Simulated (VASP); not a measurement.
# TeAs (I4mm) in VASP: further runs

TeAs is run at these levels: PBEsol+D3(BJ); tasks: single point.

Program: VASP 6.6.1. These are calculated values, not measurements. Logs are shortened: lines on timing, memory, paths and dates and some standing lists are left out, and cuts for length are marked.

**1. The cell of the first run**

Symmetry: I4mm, No. 107, tetragonal system. The conventional cell has a = 4.197 Å, b = 4.197 Å, c = 5.935 Å, α = 90.00°, β = 90.00°, γ = 90.00°. Within 3.5 Å of Te (site symmetry 4mm) lie 6 As at 2.67 to 3.27 Å. As (site symmetry 4mm) has 6 Te at 2.67 to 3.27 Å within 3.5 Å.

**2. Single point, PBEsol+D3(BJ) (all Te atoms moved -0.300 Å, as atom 1 along Cartesian [0 0 1])**

INCAR reads:

```
SYSTEM = TeAs
PREC     = Accurate       ! precision mode
ENCUT    = 520            ! plane-wave cutoff, eV
EDIFF    = 1E-6           ! SCF threshold, eV
ISMEAR   = 0              ! smearing method
SIGMA    = 0.15           ! smearing width, eV
LREAL    = .False.        ! projectors in reciprocal space
LASPH    = .True.         ! aspherical terms in the spheres
NELM     = 100            ! most SCF steps
ALGO     = Normal         ! electronic algorithm
ISIF     = 2              ! what is computed and relaxed
LWAVE    = .False.        ! write WAVECAR
LCHARG   = .True.         ! write CHGCAR
GGA      = PS             ! functional
IVDW     = 12             ! dispersion correction
LELF     = .True.         ! ELF
LVHAR    = .True.       
NBANDS   = 12             ! bands
```

KPOINTS reads:

```
Automatic mesh
0
Gamma
  14 14 14
  0 0 0
```

POSCAR reads:

```
TeAs
1.0
    0.0000000000      2.9676670000      2.9676670000
    2.9676670000      0.0000000000      2.9676670000
    2.9676670000      2.9676670000      0.0000000000
Te As
1 1
Direct
    0.4494552455      0.4494552455      0.5505447545
    0.0000000000      0.0000000000      0.0000000000
```

Potentials or basis: VASP PAW PBE potentials, release 64 (Te, As).

Started as:

```sh
cat potpaw_PBE.64/Te/POTCAR potpaw_PBE.64/As/POTCAR > POTCAR
mpirun -np 1 vasp_std > vasp.out
```

OUTCAR:

```text
SYSTEM = TeAs
   PREC = Accurate
   ENCUT = 520
   EDIFF = 1E-6
   ISMEAR = 0
   LREAL = .False.
   LASPH = .True.
   NELM = 100
   ISIF = 2
   GGA = PS
   IVDW = 12
 IVDW          = 12

 ion  position               nearest neighbor table
   1  0.449  0.449  0.551-   2 2.67   2 2.98   2 2.98   2 2.98   2 2.98   2 3.27
   2  0.000  0.000  0.000-   1 2.67   1 2.98   1 2.98   1 2.98   1 2.98   1 3.27

  LATTYP: Found a face centered cubic cell.
 ALAT       =     5.9353340000

  Lattice vectors:

 A1 = (   0.0000000000,   2.9676670000,   2.9676670000)
 A2 = (   2.9676670000,   0.0000000000,   2.9676670000)
 A3 = (   2.9676670000,   2.9676670000,   0.0000000000)

Analysis of symmetry for initial positions (statically):
=====================================================================
 Subroutine PRICEL returns:
 Original cell was already a primitive cell.

 Routine SETGRP: Setting up the symmetry group for a
 face centered cubic supercell.

 Subroutine GETGRP returns: Found  8 space group operations
 (whereof  8 operations were pure point group operations)
 out of a pool of 48 trial point group operations.

The static configuration has the point symmetry C_4v.

Analysis of symmetry for dynamics (positions and initial velocities):
=====================================================================
 Subroutine PRICEL returns:
 Original cell was already a primitive cell.

 Routine SETGRP: Setting up the symmetry group for a
 face centered cubic supercell.

 Subroutine GETGRP returns: Found  8 space group operations
 (whereof  8 operations were pure point group operations)
 out of a pool of 48 trial point group operations.

The dynamic configuration has the point symmetry C_4v.

 Subroutine INISYM returns: Found  8 space group operations
 (whereof  8 operations are pure point group operations),
 and found     1 'primitive' translations

----------------------------------------------------------------------------------------

                                     Primitive cell

  volume of cell :      52.2728

  direct lattice vectors                    reciprocal lattice vectors
     0.000000000  2.967667000  2.967667000    -0.168482515  0.168482515  0.168482515
     2.967667000  0.000000000  2.967667000     0.168482515 -0.168482515  0.168482515
     2.967667000  2.967667000  0.000000000     0.168482515  0.168482515 -0.168482515

  length of vectors
     4.196914920  4.196914920  4.196914920     0.291820276  0.291820276  0.291820276

  position of ions in fractional coordinates (direct lattice)
     0.449455245  0.449455245  0.550544755
     0.000000000  0.000000000  0.000000000

  ion indices of the primitive-cell ions
   primitive index   ion index
                 1           1
                 2           2

----------------------------------------------------------------------------------------

 KPOINTS: Automatic mesh

Automatic generation of k-mesh.
 Grid dimensions read from file:
 generate k-points for:   14   14   14

 Generating k-lattice:

  Cartesian coordinates                     Fractional coordinates (reciprocal lattice)
    -0.012034465  0.012034465  0.012034465     0.071428571  0.000000000  0.000000000
     0.012034465 -0.012034465  0.012034465     0.000000000  0.071428571  0.000000000
     0.012034465  0.012034465 -0.012034465     0.000000000  0.000000000  0.071428571

  Length of vectors
     0.020844305  0.020844305  0.020844305

  Shift w.r.t. Gamma in fractional coordinates (k-lattice)
     0.000000000  0.000000000  0.000000000

 Subroutine IBZKPT returns following result:
 ===========================================

 Found    244 irreducible k-points:

 Following reciprocal coordinates:
            Coordinates               Weight
  0.000000  0.000000  0.000000      1.000000
  0.071429  0.000000  0.000000      8.000000
  0.142857  0.000000  0.000000      8.000000
  0.214286  0.000000  0.000000      8.000000
  0.285714  0.000000  0.000000      8.000000
  0.357143  0.000000  0.000000      8.000000
[... 16 lines left out ...]
 -0.428571  0.071429  0.000000      8.000000
  0.000000 -0.428571  0.071429     16.000000
 [... further k-points ...]
   k-points           NKPTS =    244   k-points in BZ     NKDIM =    244   number of bands    NBANDS=     12
   number of dos      NEDOS =    301   number of ions     NIONS =      2
   total plane-waves  NPLWV =  32768
   dimension x,y,z NGX =    32 NGY =   32 NGZ =   32
   dimension x,y,z NGXF=    64 NGYF=   64 NGZF=   64
   ions per type =               1   1
   NGX,Y,Z   is equivalent  to a cutoff of  12.68, 12.68, 12.68 a.u.
   NGXF,Y,Z  is equivalent  to a cutoff of  25.35, 25.35, 25.35 a.u.
 SYSTEM =  TeAs
   PREC   = accura    normal or accurate (medium, high low for compatibility)
   ISTART =      0    job   : 0-new  1-cont  2-samecut
   ICHARG =      2    charge: 1-file 2-atom 10-const
   ISPIN  =      1    spin polarized calculation?
   LNONCOLLINEAR =      F non collinear calculations
   LSORBIT =      F    spin-orbit coupling
   LASPH  =      T    aspherical Exc in radial PAW
   ENCUT  =  520.0 eV  38.22 Ry    6.18 a.u.   7.80  7.80  7.80*2*pi/ulx,y,z
   NELM   =    100;   NELMIN=  2; NELMDL= -5     # of ELM steps
   EDIFF  = 0.1E-05   stopping-criterion for ELM
   LREAL  =      F    real-space projection
   EDIFFG = 0.1E-04   stopping-criterion for IOM
   NSW    =      0    number of steps for IOM
   IBRION =     -1    ionic relax: 0-MD 1-quasi-New 2-CG
   NFREE  =      0    steps in history (QN), initial steepest desc. (CG)
   ISIF   =      2    stress and relaxation
   ISYM   =      2    0-nonsym 1-usesym 2-fastsym
   POTIM  = 0.5000    time-step for ionic-motion
   TEBEG  =    0.0;   TEEND  =   0.0 temperature during run
   PSTRESS=    0.0 pullay stress
   NELECT =      11.0000    total number of electrons
   NUPDOWN=      -1.0000    fix difference up-down
   EMIN   =  10.00;   EMAX   =-10.00  energy-range for DOS
   EFERMI =   0.00;   METHOD = LEGACY
   ISMEAR =     0;   SIGMA  =   0.15  broadening in eV -4-tet -1-fermi 0-gaus
   EFERMI_NEDOS =   21; number of points for ismear=-14 and -15
   IALGO  =     38    algorithm
   IMIX   =      4    mixing-type and parameters
     AMIX     =   0.40;   BMIX     =  1.00
     AMIX_MAG =   1.60;   BMIX_MAG =  1.00
  volume/ion in A,a.u.               =      26.14       176.38
  Fermi-wavevector in a.u.,A,eV,Ry     =   0.973749  1.840120 12.900881  0.948188
  Thomas-Fermi vector in A             =   2.104154
   LORBIT       =      0    0 simple, 1 ext, 2 COOP (PROOUT), +10 PAW based schemes
   GGA     = PS    functional components
   LHFCALC =     F    Hartree Fock is set to
   AEXX    =    0.0000 exact exchange contribution
   IVDW    =    12    specifies the selected vdW correction
   LEPSILON=     F    determine dielectric tensor
   LRPA    =     F    only Hartree local field effects (RPA)
 non-spin polarized calculation
 Gauss-broadening in eV      SIGMA  =   0.15
  energy-cutoff  :      520.00
  volume of cell :       52.27
 maximum number of plane-waves:      1423
   NGX = 15   NGY = 15   NGZ = 15

 number of electron      11.0000001 magnetization

 Free energy of the ion-electron system (eV)
  ---------------------------------------------------
  ext. energy  EPLUGINS =         0.00000000
  ---------------------------------------------------
  free energy    TOTEN  =        -8.34787366 eV

  energy without entropy =       -8.33361654  energy(sigma->0) =       -8.34074510

 E-fermi :   6.4548     XC(G=0):  -9.9000

 val. band max:        6.4504098860   @ k =   0.0714  -0.4286   0.2143
 cond. band min:       6.4592793935   @ k =   0.0000  -0.2143   0.1429
 fundamental gap:      0.0088695075
 Fermi energy:         6.4548459712

 k-point     1 :       0.0000    0.0000    0.0000
  band No.  band energies     occupation
      1      -8.0617      2.00000
      2      -0.6652      2.00000
      3       3.3130      2.00000
      4       3.8730      2.00000
      5       3.8730      2.00000
      6       8.0094      0.00000
      7       8.0094      0.00000
      8       8.8742      0.00000
      9      11.2980      0.00000
     10      11.6685      0.00000
     11      11.6685      0.00000
     12      13.3072      0.00000

 k-point     2 :       0.0714    0.0000    0.0000
  band No.  band energies     occupation
      1      -8.0071      2.00000
      2      -0.8599      2.00000
      3       3.3430      2.00000
      4       3.8776      2.00000
      5       3.9289      2.00000
      6       7.8646      0.00000
      7       7.9080      0.00000
      8       8.6664      0.00000
      9      11.3095      0.00000
     10      11.5430      0.00000
     11      11.6434      0.00000
     12      13.6998      0.00000

 k-point     3 :       0.1429    0.0000    0.0000
  band No.  band energies     occupation
      1      -7.8441      2.00000
      2      -1.3753      2.00000
      3       3.3980      2.00000
      4       3.8962      2.00000
      5       4.0748      2.00000
      6       7.4740      0.00000
      7       7.6219      0.00000
      8       8.1736      0.00000
      9      11.1951      0.00000
     10      11.7256      0.00000
     11      11.7695      0.00000
     12      14.6254      0.00000
[... 286 lines left out ...]
 k-point    23 :      -0.4286    0.0714    0.0000
  band No.  band energies     occupation
      1      -6.1177      2.00000
      2      -4.4881      2.00000
      3       2.9017      2.00000
      4       4.2771      2.00000
      5       4.7949      2.00000
      6       5.4890      2.00000
      7       5.8171      2.00000
      8       7.2010      0.00000
      9      13.3805      0.00000
     10      14.6396      0.00000
     11      15.2051      0.00000
     12      16.1839      0.00000

 k-point    24 :       0.0000   -0.4286    0.0714
  band No.  band energies     occupation
      1      -6.1121      2.00000
      2      -4.5012      2.00000
      3       3.2181      2.00000
      4       3.9468      2.00000
      5       4.4297      2.00000
      6       5.7782      2.00000
      7       6.1146      1.99866
      8       6.9716      0.00000
      9      13.5150      0.00000
     10      14.7113      0.00000
     11      15.0643      0.00000
     12      16.1367      0.00000

 [... further k-points ...]

------------------------ aborting loop because EDIFF is reached ----------------------------------------

 Edisp (eV)   -0.81667

 E8    (eV) :    -0.5417

  FORCE on cell =-STRESS in cart. coord.  units (eV):
  Direction    XX          YY          ZZ          XY          YZ          ZX
  --------------------------------------------------------------------------------------
  -------------------------------------------------------------------------------------
  Total      -1.10211    -1.10211    -0.56226     0.00000     0.00000     0.00000
  in kB     -33.78009   -33.78009   -17.23337     0.00000     0.00000     0.00000
  external pressure =      -28.26 kB  Pullay stress =        0.00 kB

 VOLUME and BASIS-vectors are now :
 -----------------------------------------------------------------------------
  energy-cutoff  :      520.00
  volume of cell :       52.27
      direct lattice vectors                 reciprocal lattice vectors
     0.000000000  2.967667000  2.967667000    -0.168482515  0.168482515  0.168482515
     2.967667000  0.000000000  2.967667000     0.168482515 -0.168482515  0.168482515
     2.967667000  2.967667000  0.000000000     0.168482515  0.168482515 -0.168482515

 POSITION                                       TOTAL-FORCE (eV/Angst)
 -----------------------------------------------------------------------------------
      2.96767      2.96767      2.66767         0.000000      0.000000      0.961539
      0.00000      0.00000      0.00000         0.000000      0.000000     -0.961539
 -----------------------------------------------------------------------------------
    total drift:                               -0.000000     -0.000000     -0.000095

  FREE ENERGIE OF THE ION-ELECTRON SYSTEM (eV)
  ---------------------------------------------------
  free  energy   TOTEN  =        -9.1645390969 eV

  energy  without entropy=       -9.1502819764  energy(sigma->0) =       -9.15741054
```

Run time: 52 s. Hardware: 1 thread of AMD EPYC 9R45 (Zen 5), shared host; peak memory 0.28 GiB.

What came out:

| Quantity | Value |
| --- | --- |
| Free energy | -9.1645 eV |
| Pressure | -2.8 GPa |
| Largest force | 0.962 eV/Å |
| Dispersion energy per atom | -0.408 eV |

Forces in eV/Å, atoms in the order of the input:
```
Te   0.000  0.000  0.962
As   0.000  0.000 -0.962
```

Levels at points of the mesh, in eV from the Fermi level:
```tsv
k point	band 2	band 3	band 4	band 5	band 6	band 7	band 8	band 9
(0.00, 0.00, 0.00)	-7.12	-3.14	-2.58	-2.58	1.55	1.55	2.42	4.84
(0.50, 0.00, 0.00)	-11.14	-2.80	-2.06	-1.80	-1.14	-0.53	-0.25	7.65
(0.50, 0.50, 0.00)	-10.38	-6.18	-4.60	-4.60	1.95	3.94	3.94	5.83
(0.00, 0.50, 0.50)	-9.57	-6.62	-4.68	-4.44	1.11	4.18	4.61	5.48
```

Caveat: the cell differs from its parent crystal (all Te atoms moved -0.300 Å, as atom 1 along Cartesian [0 0 1]); the PAW data sets were made with another functional, which shifts forces and pressure a little; spin-orbit coupling is left out, which moves the levels of the heavy elements; pairwise dispersion overbinds metals, which lowers pressure and volume.

**3. Single point, PBEsol+D3(BJ) (all Te atoms moved +0.225 Å, as atom 1 along Cartesian [0 0 1])**

INCAR reads:

```
PREC = Accurate
ENCUT = 520
EDIFF = 1E-6
ISMEAR = 0
SIGMA = 0.15
LREAL = F
LASPH = T
NELM = 100
ALGO = Normal
ISIF = 2
LWAVE = F
LCHARG = F
GGA = PS
IVDW = 12
NBANDS = 12
```

KPOINTS reads:

```
regular mesh
0
Gamma
  14 14 14
```

Changes to POSCAR since step 2:

```diff
@@ -8,3 +8,3 @@
 Direct
-    0.4494552455      0.4494552455      0.5505447545
+    0.5379085659      0.5379085659      0.4620914341
     0.0000000000      0.0000000000      0.0000000000
```

Potentials or basis: VASP PAW PBE potentials, release 64 (Te, As).

Started as:

```sh
cat potpaw_PBE.64/Te/POTCAR potpaw_PBE.64/As/POTCAR > POTCAR
mpirun -np 1 vasp_std > vasp.out
```

Run time: 49 s. Hardware: 1 thread of AMD EPYC 9R45 (Zen 5), shared host; peak memory 0.28 GiB.

Results (log left out):

| Item | Value |
| --- | --- |
| Free energy | -9.2266 eV |
| Pressure | -4.0 GPa |
| Largest force | 0.696 eV/Å |
| Dispersion energy per atom | -0.408 eV |

Forces on the atoms (eV/Å):
```
Te   0.000  0.000 -0.696
As   0.000  0.000  0.696
```

Stress tensor (GPa, compression positive):
```
-4.32  0.00  0.00
 0.00 -4.32  0.00
 0.00  0.00 -3.30
```

Levels at points of the mesh, in eV from the Fermi level:
```csv
k point,band 3,band 4,band 5,band 6,band 7,band 8
"(0.00, 0.00, 0.00)",-2.88,-2.56,-2.56,1.88,1.88,2.39
"(0.50, 0.00, 0.00)",-2.44,-1.89,-1.59,-1.15,-0.61,-0.41
"(0.50, 0.50, 0.00)",-6.26,-4.50,-4.50,2.04,4.01,4.01
"(0.00, 0.50, 0.50)",-6.53,-4.55,-4.41,1.51,4.14,4.43
```

Caveat: the cell differs from its parent crystal (all Te atoms moved +0.225 Å, as atom 1 along Cartesian [0 0 1]); the PAW data sets were made with another functional, which shifts forces and pressure a little; spin-orbit coupling is left out, which moves the levels of the heavy elements; pairwise dispersion overbinds metals, which lowers pressure and volume.

**4. Single point, PBEsol+D3(BJ) (all Te atoms moved -0.150 Å, as atom 1 along Cartesian [0 0 1])**

INCAR reads:

```
SYSTEM = TeAs
PREC = Accurate
ENCUT = 520
EDIFF = 1E-6
ISMEAR = 0
SIGMA = 0.15
LREAL = .FALSE.
LASPH = .TRUE.
NELM = 60
ALGO = Normal
ISIF = 2
LWAVE = .FALSE.
LCHARG = .FALSE.
GGA = PS
IVDW = 12
NBANDS = 12
```

KPOINTS reads:

```
Automatic mesh
0
G
  14 14 14
  0 0 0
```

Changes to POSCAR since step 3:

```diff
@@ -8,3 +8,3 @@
 Direct
-    0.5379085659      0.5379085659      0.4620914341
+    0.4747276227      0.4747276227      0.5252723773
     0.0000000000      0.0000000000      0.0000000000
```

Started as:

```sh
cat potpaw_PBE.64/Te/POTCAR potpaw_PBE.64/As/POTCAR > POTCAR
mpirun -np 1 vasp_std > vasp.out
```

It took 44 s on 1 thread of AMD EPYC 9R45 (Zen 5), shared host; peak memory 0.28 GiB.

Results (log left out):

| Property | Result |
| --- | --- |
| Free energy | -9.2690 eV |
| Pressure | -4.8 GPa |
| Largest force | 0.439 eV/Å |
| Dispersion energy per atom | -0.408 eV |

Forces on the atoms (eV/Å):
```
Te   0.000  0.000  0.439
As   0.000  0.000 -0.439
```

Stress tensor (GPa, compression positive):
```
-4.87  0.00  0.00
 0.00 -4.87  0.00
 0.00  0.00 -4.52
```

Levels at points of the mesh, in eV from the Fermi level:
| k point | band 1 | band 2 | band 3 | band 4 | band 5 | band 6 | band 7 | band 8 | band 9 | band 10 |
| --- | --- | --- | --- | --- | --- | --- | --- | --- | --- | --- |
| (0.00, 0.00, 0.00) | -14.27 | -7.04 | -2.69 | -2.54 | -2.54 | 2.13 | 2.13 | 2.37 | 4.92 | 5.03 |
| (0.50, 0.00, 0.00) | -12.01 | -11.21 | -2.11 | -1.77 | -1.44 | -1.16 | -0.81 | -0.49 | 8.12 | 8.84 |
| (0.50, 0.50, 0.00) | -11.94 | -9.72 | -6.35 | -4.44 | -4.44 | 2.09 | 4.05 | 4.05 | 5.75 | 9.18 |
| (0.00, 0.50, 0.50) | -12.04 | -9.50 | -6.47 | -4.46 | -4.40 | 1.83 | 4.11 | 4.26 | 5.66 | 9.14 |

Caveat: the cell differs from its parent crystal (all Te atoms moved -0.150 Å, as atom 1 along Cartesian [0 0 1]); the PAW data sets were made with another functional, which shifts forces and pressure a little; spin-orbit coupling is left out, which moves the levels of the heavy elements; pairwise dispersion overbinds metals, which lowers pressure and volume.

**5. Single point, PBEsol+D3(BJ) (all Te atoms moved +0.263 Å, as atom 1 along Cartesian [0 0 1])**

INCAR reads:

```
PREC = Accurate
ENCUT = 520
EDIFF = 1E-6
ISMEAR = 0
SIGMA = 0.15
LREAL = False
LASPH = True
NELM = 80
ALGO = Normal
ISIF = 2
LWAVE = False
LCHARG = False
GGA = PS
IVDW = 12
NBANDS = 12
```

KPOINTS reads:

```
regular mesh
0
Gamma
  14 14 14
```

Changes to POSCAR since step 4:

```diff
@@ -8,3 +8,3 @@
 Direct
-    0.4747276227      0.4747276227      0.5252723773
+    0.5442266602      0.5442266602      0.4557733398
     0.0000000000      0.0000000000      0.0000000000
```

Started as:

```sh
cat potpaw_PBE.64/Te/POTCAR potpaw_PBE.64/As/POTCAR > POTCAR
mpirun -np 1 vasp_std > vasp.out
```

It took 48 s on 1 thread of AMD EPYC 9R45 (Zen 5), shared host; peak memory 0.28 GiB.

Results (log left out):

```
Free energy                : -9.1981 eV
Pressure                   : -3.5 GPa
Largest force              : 0.828 eV/Å
Dispersion energy per atom : -0.408 eV
```

Forces on the atoms (eV/Å):
```
Te   0.000  0.000 -0.828
As   0.000  0.000  0.828
```

Stress tensor (GPa, compression positive):
```
-3.91  0.00  0.00
 0.00 -3.91  0.00
 0.00  0.00 -2.54
```

Levels at points of the mesh, in eV from the Fermi level:
```tsv
k point	band 2	band 3	band 4	band 5	band 6	band 7	band 8	band 9
(0.00, 0.00, 0.00)	-7.09	-3.00	-2.57	-2.57	1.73	1.73	2.41	4.87
(0.50, 0.00, 0.00)	-11.15	-2.62	-1.97	-1.69	-1.14	-0.56	-0.34	7.79
(0.50, 0.50, 0.00)	-10.18	-6.22	-4.55	-4.55	2.00	3.98	3.98	5.81
(0.00, 0.50, 0.50)	-9.54	-6.57	-4.61	-4.43	1.32	4.16	4.52	5.54
```

Caveat: the cell differs from its parent crystal (all Te atoms moved +0.263 Å, as atom 1 along Cartesian [0 0 1]); the PAW data sets were made with another functional, which shifts forces and pressure a little; spin-orbit coupling is left out, which moves the levels of the heavy elements; pairwise dispersion overbinds metals, which lowers pressure and volume.

(Continued in part 2 of 2.)
